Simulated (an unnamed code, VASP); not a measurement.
# BN in two plane-wave programs

Wanted: the spread between two codes on one cell, functional and k mesh. The cell is taken from a series of runs on this material, whose earlier steps may have relaxed, scaled, displaced or heated it; both programs get it as it stands.

Program: the unnamed code. Level of theory: plane waves, with VASP 6.6.1 beside it; PBEsol. Results are calculated unless marked as measured.

### Step 1. The starting structure

Symmetry: P6_3/mmc, No. 194, hexagonal system. Conventional cell: a = 2.504 Å, b = 2.504 Å, c = 7.010 Å, α = 90.00°, β = 90.00°, γ = 120.00°. N has 3 B at 1.45 Å nearest. Nearest to B lie 3 N at 1.45 Å. Farther neighbours and most contacts between anions are not listed.

### Step 2. VASP: dielectric response, PBEsol

The response to a field tests empty states and converges slowly with the mesh.

Lines of VASP's logs that name or quote its potential files are left out.

Contents of INCAR:

```
SYSTEM = BN
PREC = Accurate
ENCUT = 520
EDIFF = 1E-08
NELM = 120
ISMEAR = 0
SIGMA = 0.01
LREAL = .FALSE.
ALGO = Normal
GGA = PS
NBANDS = 14
LORBIT = 11
LWAVE = .FALSE.
LCHARG = .FALSE.
ISIF = 2
LEPSILON = .TRUE.
LASPH = .TRUE.
GGA_COMPAT = .FALSE.
EFERMI = MIDGAP
```

Contents of POSCAR:

```
BN
1.0
    2.5037364146      0.0000000000      0.0000000000
   -1.2518682073      2.1682993394      0.0000000000
    0.0000000000      0.0000000000      7.0104144239
N B
2 2
Direct
    0.6666666667      0.3333333333      0.2500000000
    0.3333333333      0.6666666667      0.7500000000
    0.6666666667      0.3333333333      0.7500000000
    0.3333333333      0.6666666667      0.2500000000
```

Contents of KPOINTS:

```
Automatic mesh
0
Gamma
10 10 3
0 0 0
```

The projector-augmented-wave data sets are N and B (PBE family, release 64).

Started as:

```console
mpirun -np 1 vasp_std
```

Numbers of over 12 decimals in the logs are rounded to 6 here.

Output:

```text
[banner, memory and clock lines left out]
running    1 mpi-ranks, on    1 nodes
 distrk:  each k-point on    1 cores,    1 groups
 distr:  one band on    1 cores,    1 groups

 POSCAR found type information on POSCAR N B
 POSCAR found :  2 types and       4 ions
|                                                                             |
|               ----> ADVICE to this user running VASP <----                  |
|                                                                             |
|     You enforced a specific xc type in the INCAR file but a different       |
|     [... a line on the potential file left out ...]
|     I HOPE YOU KNOW WHAT YOU ARE DOING!                                     |
|                                                                             |

 LDA part: xc-table for (Slater+PW92), standard interpolation
 POSCAR, INCAR and KPOINTS ok, starting setup
 FFT: planning ... GRIDC
 FFT: planning ... GRID_SOFT
 FFT: planning ... GRID
 WAVECAR not read
 entering main loop
       N       E                     dE             d eps       ncg     rms          rms(c)
DAV:   1     0.571629491034E+02    0.57163E+02   -0.79724E+03   784   0.104E+03
DAV:   2    -0.360578432529E+02   -0.93221E+02   -0.84544E+02  1108   0.241E+02
DAV:   3    -0.400394826520E+02   -0.39816E+01   -0.39608E+01  1060   0.510E+01
DAV:   4    -0.400710973644E+02   -0.31615E-01   -0.31608E-01   874   0.504E+00
DAV:   5    -0.400714958986E+02   -0.39853E-03   -0.39848E-03  1078   0.547E-01    0.111E+01
DAV:   6    -0.369672994830E+02    0.31042E+01   -0.61193E+00   964   0.192E+01    0.507E+00
DAV:   7    -0.366617455403E+02    0.30555E+00   -0.50483E-01   994   0.561E+00    0.308E+00
DAV:   8    -0.365732193864E+02    0.88526E-01   -0.26051E-01   928   0.355E+00    0.436E-01
DAV:   9    -0.365697013683E+02    0.35180E-02   -0.14653E-02   922   0.977E-01    0.177E-01
DAV:  10    -0.365705709199E+02   -0.86955E-03   -0.11905E-03   916   0.269E-01    0.312E-02
DAV:  11    -0.365706904936E+02   -0.11957E-03   -0.99646E-05   958   0.819E-02    0.230E-02
DAV:  12    -0.365706975310E+02   -0.70373E-05   -0.26159E-05   886   0.379E-02    0.259E-03
DAV:  13    -0.365706976631E+02   -0.13214E-06   -0.79922E-07  1006   0.726E-03    0.103E-03
DAV:  14    -0.365706977503E+02   -0.87171E-07   -0.15060E-07   874   0.276E-03    0.306E-04
DAV:  15    -0.365706977470E+02    0.32489E-08   -0.14914E-09   812   0.376E-04
   1 F= -.36570698E+02 E0= -.36570698E+02  d E =0.000000E+00
 Linear response reoptimize wavefunctions to high precision
DAV:   1    -0.365706977451E+02    0.19554E-08   -0.78686E-10   644   0.226E-04
DAV:   2    -0.365706977450E+02    0.15689E-10   -0.72014E-11   500   0.988E-05
 Linear response G [H, r] |phi>, progress :
  Direction:   1
       N       E                     dE             d eps       ncg     rms
RMM:   1    -0.570640273563E+02   -0.57064E+02    0.52977E+01  1648   0.695E+01
RMM:   2    -0.572996518815E+02   -0.23562E+00   -0.29132E+00  1301   0.148E+01
RMM:   3    -0.573345360070E+02   -0.34884E-01   -0.27590E-02  1411   0.131E+00
RMM:   4    -0.573358803493E+02   -0.13443E-02   -0.55712E-04  1469   0.189E-01
RMM:   5    -0.573359106225E+02   -0.30273E-04   -0.12848E-05  1449   0.289E-02
RMM:   6    -0.573359124212E+02   -0.17986E-05   -0.91545E-07  1463   0.489E-03
RMM:   7    -0.573359124765E+02   -0.55354E-07   -0.47211E-07  1388   0.115E-03
RMM:   8    -0.573359124782E+02   -0.17113E-08   -0.40199E-07  1116   0.448E-04
RMM:   9    -0.573359124785E+02   -0.26827E-09   -0.58656E-07  1002   0.361E-04
RMM:  10    -0.573359124772E+02    0.12827E-08   -0.16802E-06   893   0.346E-04
RMM:  11    -0.573359124809E+02   -0.36667E-08   -0.83519E-06   867   0.346E-04
RMM:  12    -0.573359124847E+02   -0.38086E-08   -0.39119E-06   837   0.348E-04
 Linear response G [H, r] |phi>, progress :
  Direction:   2
       N       E                     dE             d eps       ncg     rms
RMM:   1    -0.607184243352E+02   -0.60718E+02   -0.14461E+01  1571   0.661E+01
RMM:   2    -0.612463488141E+02   -0.52792E+00   -0.19062E+00  1305   0.121E+01
RMM:   3    -0.612696832266E+02   -0.23334E-01   -0.20765E-02  1395   0.106E+00
RMM:   4    -0.612703130719E+02   -0.62985E-03   -0.36502E-04  1437   0.152E-01
RMM:   5    -0.612703255901E+02   -0.12518E-04   -0.10197E-05  1446   0.214E-02
RMM:   6    -0.612703260820E+02   -0.49190E-06   -0.78030E-08  1448   0.345E-03
RMM:   7    -0.612703260865E+02   -0.45491E-08    0.24021E-07  1354   0.817E-04
RMM:   8    -0.612703260860E+02    0.51053E-09    0.23986E-07  1078   0.402E-04
RMM:   9    -0.612703260866E+02   -0.60935E-09   -0.64579E-08   948   0.357E-04
 Linear response G [H, r] |phi>, progress :
  Direction:   3
       N       E                     dE             d eps       ncg     rms
RMM:   1    -0.556127161708E+02   -0.55613E+02    0.10772E+02  1433   0.785E+01
RMM:   2    -0.588776702150E+02   -0.32650E+01   -0.17054E+00  1279   0.106E+01
RMM:   3    -0.589012905540E+02   -0.23620E-01   -0.24215E-02  1325   0.988E-01
RMM:   4    -0.589018332257E+02   -0.54267E-03   -0.75373E-04  1375   0.178E-01
RMM:   5    -0.589018448442E+02   -0.11618E-04   -0.18538E-05  1345   0.244E-02
RMM:   6    -0.589018453012E+02   -0.45705E-06   -0.12242E-06  1308   0.486E-03
RMM:   7    -0.589018453197E+02   -0.18435E-07   -0.28636E-07  1168   0.104E-03
RMM:   8    -0.589018453204E+02   -0.73118E-09   -0.23973E-07  1116   0.390E-04
RMM:   9    -0.589018453232E+02   -0.27758E-08   -0.20544E-07   923   0.271E-04
RMM:  10    -0.589018453232E+02   -0.21117E-10    0.30014E-09   812   0.254E-04
 Linear response to external field (no local field effect), progress :
  Direction:   1
       N       E                     dE             d eps       ncg     rms          rms(c)
RMM:   1    -0.420509089302E+00   -0.42051E+00   -0.19109E+00  1547   0.311E+00
RMM:   2    -0.432205387853E+00   -0.11696E-01   -0.38496E-03  1341   0.345E-01
RMM:   3    -0.432243536444E+00   -0.38149E-04   -0.49674E-05  1345   0.317E-02
RMM:   4    -0.432244139766E+00   -0.60332E-06   -0.75810E-07  1419   0.463E-03
RMM:   5    -0.432244148493E+00   -0.87272E-08   -0.15201E-08  1303   0.554E-04
 change of polarisation eV/A/(eV/A) component  1 :     0.864     0.218    -0.016
 dielectric tensor                  component  1 :     5.110     1.038    -0.075
 Linear response to external field (no local field effect), progress :
  Direction:   2
       N       E                     dE             d eps       ncg     rms          rms(c)
RMM:   1    -0.345419763306E+00   -0.34542E+00   -0.13938E+00  1493   0.300E+00
RMM:   2    -0.354552524187E+00   -0.91328E-02   -0.29922E-03  1336   0.327E-01
RMM:   3    -0.354588400389E+00   -0.35876E-04   -0.41380E-05  1353   0.304E-02
RMM:   4    -0.354588988733E+00   -0.58834E-06   -0.74197E-07  1424   0.469E-03
RMM:   5    -0.354588996991E+00   -0.82586E-08   -0.14164E-08  1304   0.564E-04
 change of polarisation eV/A/(eV/A) component  2 :     0.218     0.709    -0.020
 dielectric tensor                  component  2 :     1.038     4.372    -0.097
 Linear response to external field (no local field effect), progress :
  Direction:   3
       N       E                     dE             d eps       ncg     rms          rms(c)
RMM:   1    -0.194284439917E+00   -0.19428E+00   -0.42363E-01  1513   0.234E+00
RMM:   2    -0.196996591341E+00   -0.27122E-02   -0.27322E-03  1281   0.384E-01
RMM:   3    -0.197018613335E+00   -0.22022E-04   -0.23451E-05  1296   0.271E-02
RMM:   4    -0.197018904141E+00   -0.29081E-06   -0.40263E-07  1304   0.405E-03
RMM:   5    -0.197018908294E+00   -0.41527E-08   -0.72718E-09  1215   0.408E-04
 change of polarisation eV/A/(eV/A) component  3 :    -0.016    -0.020     0.394
 dielectric tensor                  component  3 :    -0.075    -0.097     2.873
 Linear response to external field, progress :
  Direction:   1
       N       E                     dE             d eps       ncg     rms          rms(c)
RMM:   1    -0.383411784453E+00   -0.38341E+00   -0.16568E+00  3294   0.298E+00
RMM:   2    -0.393380161898E+00   -0.99684E-02   -0.33423E-03  2902   0.324E-01    0.848E-01
RMM:   3    -0.387928376127E+00    0.54518E-02   -0.59414E-03  2938   0.523E-01    0.497E-01
RMM:   4    -0.400882895471E+00   -0.12955E-01   -0.79982E-03  2948   0.611E-01    0.808E-02
RMM:   5    -0.403645801599E+00   -0.27629E-02   -0.17918E-04  3031   0.103E-01    0.760E-03
RMM:   6    -0.403783111951E+00   -0.13731E-03   -0.28672E-06  3152   0.110E-02    0.373E-03
RMM:   7    -0.403944808181E+00   -0.16170E-03   -0.80244E-07  2974   0.623E-03    0.416E-04
RMM:   8    -0.403953702019E+00   -0.88938E-05   -0.80538E-08  3211   0.851E-04    0.162E-04
RMM:   9    -0.403955071090E+00   -0.13691E-05   -0.16636E-07  2969   0.416E-04    0.118E-05
RMM:  10    -0.403954912689E+00    0.15840E-06   -0.58609E-08  2009   0.637E-05    0.591E-06
 change of polarisation eV/A/(eV/A) component  1 :     0.763     0.069     0.002
 dielectric tensor                  component  1 :     4.629     0.329     0.011
 Linear response to external field, progress :
  Direction:   2
       N       E                     dE             d eps       ncg     rms          rms(c)
RMM:   1    -0.383137625473E+00   -0.38314E+00   -0.16541E+00  3396   0.299E+00
RMM:   2    -0.393378904460E+00   -0.10241E-01   -0.34222E-03  2937   0.330E-01    0.848E-01
RMM:   3    -0.387925496805E+00    0.54534E-02   -0.59006E-03  2968   0.523E-01    0.497E-01
RMM:   4    -0.400873085537E+00   -0.12948E-01   -0.80537E-03  3012   0.612E-01    0.809E-02
RMM:   5    -0.403653250782E+00   -0.27802E-02   -0.18458E-04  3050   0.102E-01    0.762E-03
RMM:   6    -0.403773907294E+00   -0.12066E-03    0.31230E-06  3168   0.107E-02    0.388E-03
RMM:   7    -0.403943000773E+00   -0.16909E-03   -0.54873E-07  3005   0.648E-03    0.414E-04
RMM:   8    -0.403952533382E+00   -0.95326E-05   -0.92579E-07  3211   0.806E-04    0.162E-04
RMM:   9    -0.403954658038E+00   -0.21247E-05   -0.43449E-07  2788   0.346E-04    0.211E-05
RMM:  10    -0.403954985903E+00   -0.32787E-06    0.13242E-07  2338   0.884E-05    0.608E-06
 change of polarisation eV/A/(eV/A) component  2 :     0.069     0.763    -0.017
 dielectric tensor                  component  2 :     0.330     4.629    -0.081
 Linear response to external field, progress :
  Direction:   3
       N       E                     dE             d eps       ncg     rms          rms(c)
RMM:   1    -0.194284439917E+00   -0.19428E+00   -0.42363E-01  1513   0.234E+00
RMM:   2    -0.196996591341E+00   -0.27122E-02   -0.27322E-03  1281   0.384E-01    0.671E-01
RMM:   3    -0.168795124518E+00    0.28201E-01   -0.23827E-02  1173   0.918E-01    0.337E-01
RMM:   4    -0.171055807968E+00   -0.22607E-02   -0.21304E-02  1224   0.860E-01    0.109E-01
RMM:   5    -0.176721076743E+00   -0.56653E-02   -0.59260E-04  1283   0.176E-01    0.133E-02
RMM:   6    -0.176948029857E+00   -0.22695E-03   -0.20140E-05  1326   0.211E-02    0.596E-03
RMM:   7    -0.177241474849E+00   -0.29344E-03   -0.26508E-06  1303   0.118E-02    0.117E-03
RMM:   8    -0.177273661995E+00   -0.32187E-04   -0.18752E-07  1316   0.252E-03    0.334E-04
RMM:   9    -0.177268096528E+00    0.55655E-05   -0.20881E-08  1336   0.883E-04    0.424E-05
RMM:  10    -0.177267882726E+00    0.21380E-06   -0.92722E-10  1134   0.120E-04    0.154E-05
RMM:  11    -0.177268192038E+00   -0.30931E-06   -0.23327E-10   877   0.595E-05    0.340E-06
 change of polarisation eV/A/(eV/A) component  3 :    -0.016    -0.020     0.318
 dielectric tensor                  component  3 :    -0.074    -0.097     2.510
 Born effective charges drift removed
```

Parts of OUTCAR (step 2):

```text
ion  position               nearest neighbor table
   1  0.667  0.333  0.250-   4 1.45   4 1.45   4 1.45
   2  0.333  0.667  0.750-   3 1.45   3 1.45   3 1.45
   3  0.667  0.333  0.750-   2 1.45   2 1.45   2 1.45
   4  0.333  0.667  0.250-   1 1.45   1 1.45   1 1.45

  LATTYP: Found a hexagonal cell.
 ALAT       =     2.5037364146
 C/A-ratio  =     2.7999810136

 Subroutine GETGRP returns: Found 24 space group operations
 (whereof 12 operations were pure point group operations)

The static configuration has the point symmetry D_3d.
 The point group associated with its full space group is D_6h.

 Found     28 irreducible k-points:

   k-points           NKPTS =     28   k-points in BZ     NKDIM =     28   number of bands    NBANDS=     14

   dimension x,y,z NGX =    20 NGY =   20 NGZ =   54
   dimension x,y,z NGXF=    40 NGYF=   40 NGZF=  108

   ENCUT  =  520.0 eV  38.22 Ry    6.18 a.u.   4.66  4.66 13.03*2*pi/ulx,y,z

   NELECT =      16.0000    total number of electrons

 k-points in reciprocal lattice and weights: Automatic mesh
   0.00000000  0.00000000  0.00000000       0.003
   0.10000000 -0.00000000  0.00000000       0.020
   0.20000000 -0.00000000  0.00000000       0.020
   0.30000000  0.00000000  0.00000000       0.020
   0.40000000  0.00000000  0.00000000       0.020
   0.50000000  0.00000000  0.00000000       0.010
   0.10000000  0.10000000  0.00000000       0.020
   0.20000000  0.10000000  0.00000000       0.040
   0.30000000  0.10000000  0.00000000       0.040
[...]
0.40000000  0.20000000  0.33333333       0.040
   0.30000000  0.30000000  0.33333333       0.040

 average (electrostatic) potential at core
       1 -65.3561       2 -65.3561       3 -29.4599       4 -29.4599

  Total        0.1759135      0.1759135     -0.0255274     -0.0000000     -0.0000000      0.0000000
  in kB        7.4055672      7.4055672     -1.0746449     -0.0000000     -0.0000000      0.0000000
  external PRESSURE =       4.5788298 kB  Pullay stress =       0.0000000 kB

  energy-cutoff  :      520.00
  volume of cell :       38.06
      direct lattice vectors                 reciprocal lattice vectors
     2.503736415  0.000000000  0.000000000     0.399403066  0.230595468  0.000000000
    -1.251868207  2.168299339  0.000000000     0.000000000  0.461190935  0.000000000
     0.000000000  0.000000000  7.010414424     0.000000000  0.000000000  0.142644919

 POSITION                                       TOTAL-FORCE (eV/Angst)
 -----------------------------------------------------------------------------------
      1.25187      0.72277      1.75260        -0.000000      0.000000      0.000000
     -0.00000      1.44553      5.25781        -0.000000     -0.000000      0.000000
      1.25187      0.72277      5.25781        -0.000000     -0.000000      0.000000
     -0.00000      1.44553      1.75260         0.000000      0.000000      0.000000
 -----------------------------------------------------------------------------------
    total drift:                               -0.000000      0.000000     -0.000000

 MACROSCOPIC STATIC DIELECTRIC TENSOR (including local field effects in DFT)
 ------------------------------------------------------
           4.629479     0.000000     0.000000
           0.000000     4.629479    -0.000000
           0.000000     0.000000     2.510012
 ------------------------------------------------------

 PIEZOELECTRIC TENSOR (including local field effects)  for field in x, y, z        (C/m^2)
          XX          YY          ZZ          XY          YZ          ZX
  --------------------------------------------------------------------------------
  x     0.00000     0.00000     0.00000     0.00000     0.00000     0.00000
  y     0.00000     0.00000     0.00000     0.00000     0.00000     0.00000
  z     0.00000     0.00000     0.00000     0.00000     0.00000     0.00000

 BORN EFFECTIVE CHARGES (including local field effects) (in |e|, cummulative output)
 ---------------------------------------------------------------------------------
 ion    1
    1    -2.70664     0.00000     0.00000
    2     0.00000    -2.70664     0.00000
    3     0.00000     0.00000    -0.65175
 ion    2
    1    -2.70664     0.00000     0.00000
    2     0.00000    -2.70664     0.00000
    3     0.00000     0.00000    -0.65175
 ion    3
    1     2.70664     0.00000     0.00000
    2     0.00000     2.70664     0.00000
    3    -0.00000     0.00000     0.65175
 ion    4
    1     2.70664     0.00000     0.00000
    2     0.00000     2.70664     0.00000
    3    -0.00000     0.00000     0.65175
```

The gap is read on the k-mesh alone, so it is an upper bound where the band edges lie off the mesh. The PAW data sets were made with PBE, which is usual practice but a small mismatch for other functionals.

(Continued in part 2 of 2.)

[Lines on the potential files, build, host, timing and source positions are cut from VASP's logs without a mark.]

[Logs are printed without paths, hosts, clocks, repeated set-up lines and the standing remarks that a program may print on its own settings, such as how far it seeks lower states.]

[Hosts, paths, dates, database ids (printed as entryN), source tags and the programs' standing remarks are cut or masked in the printed files.]

[VASP runs that did not converge can be left out without a line of their own.]
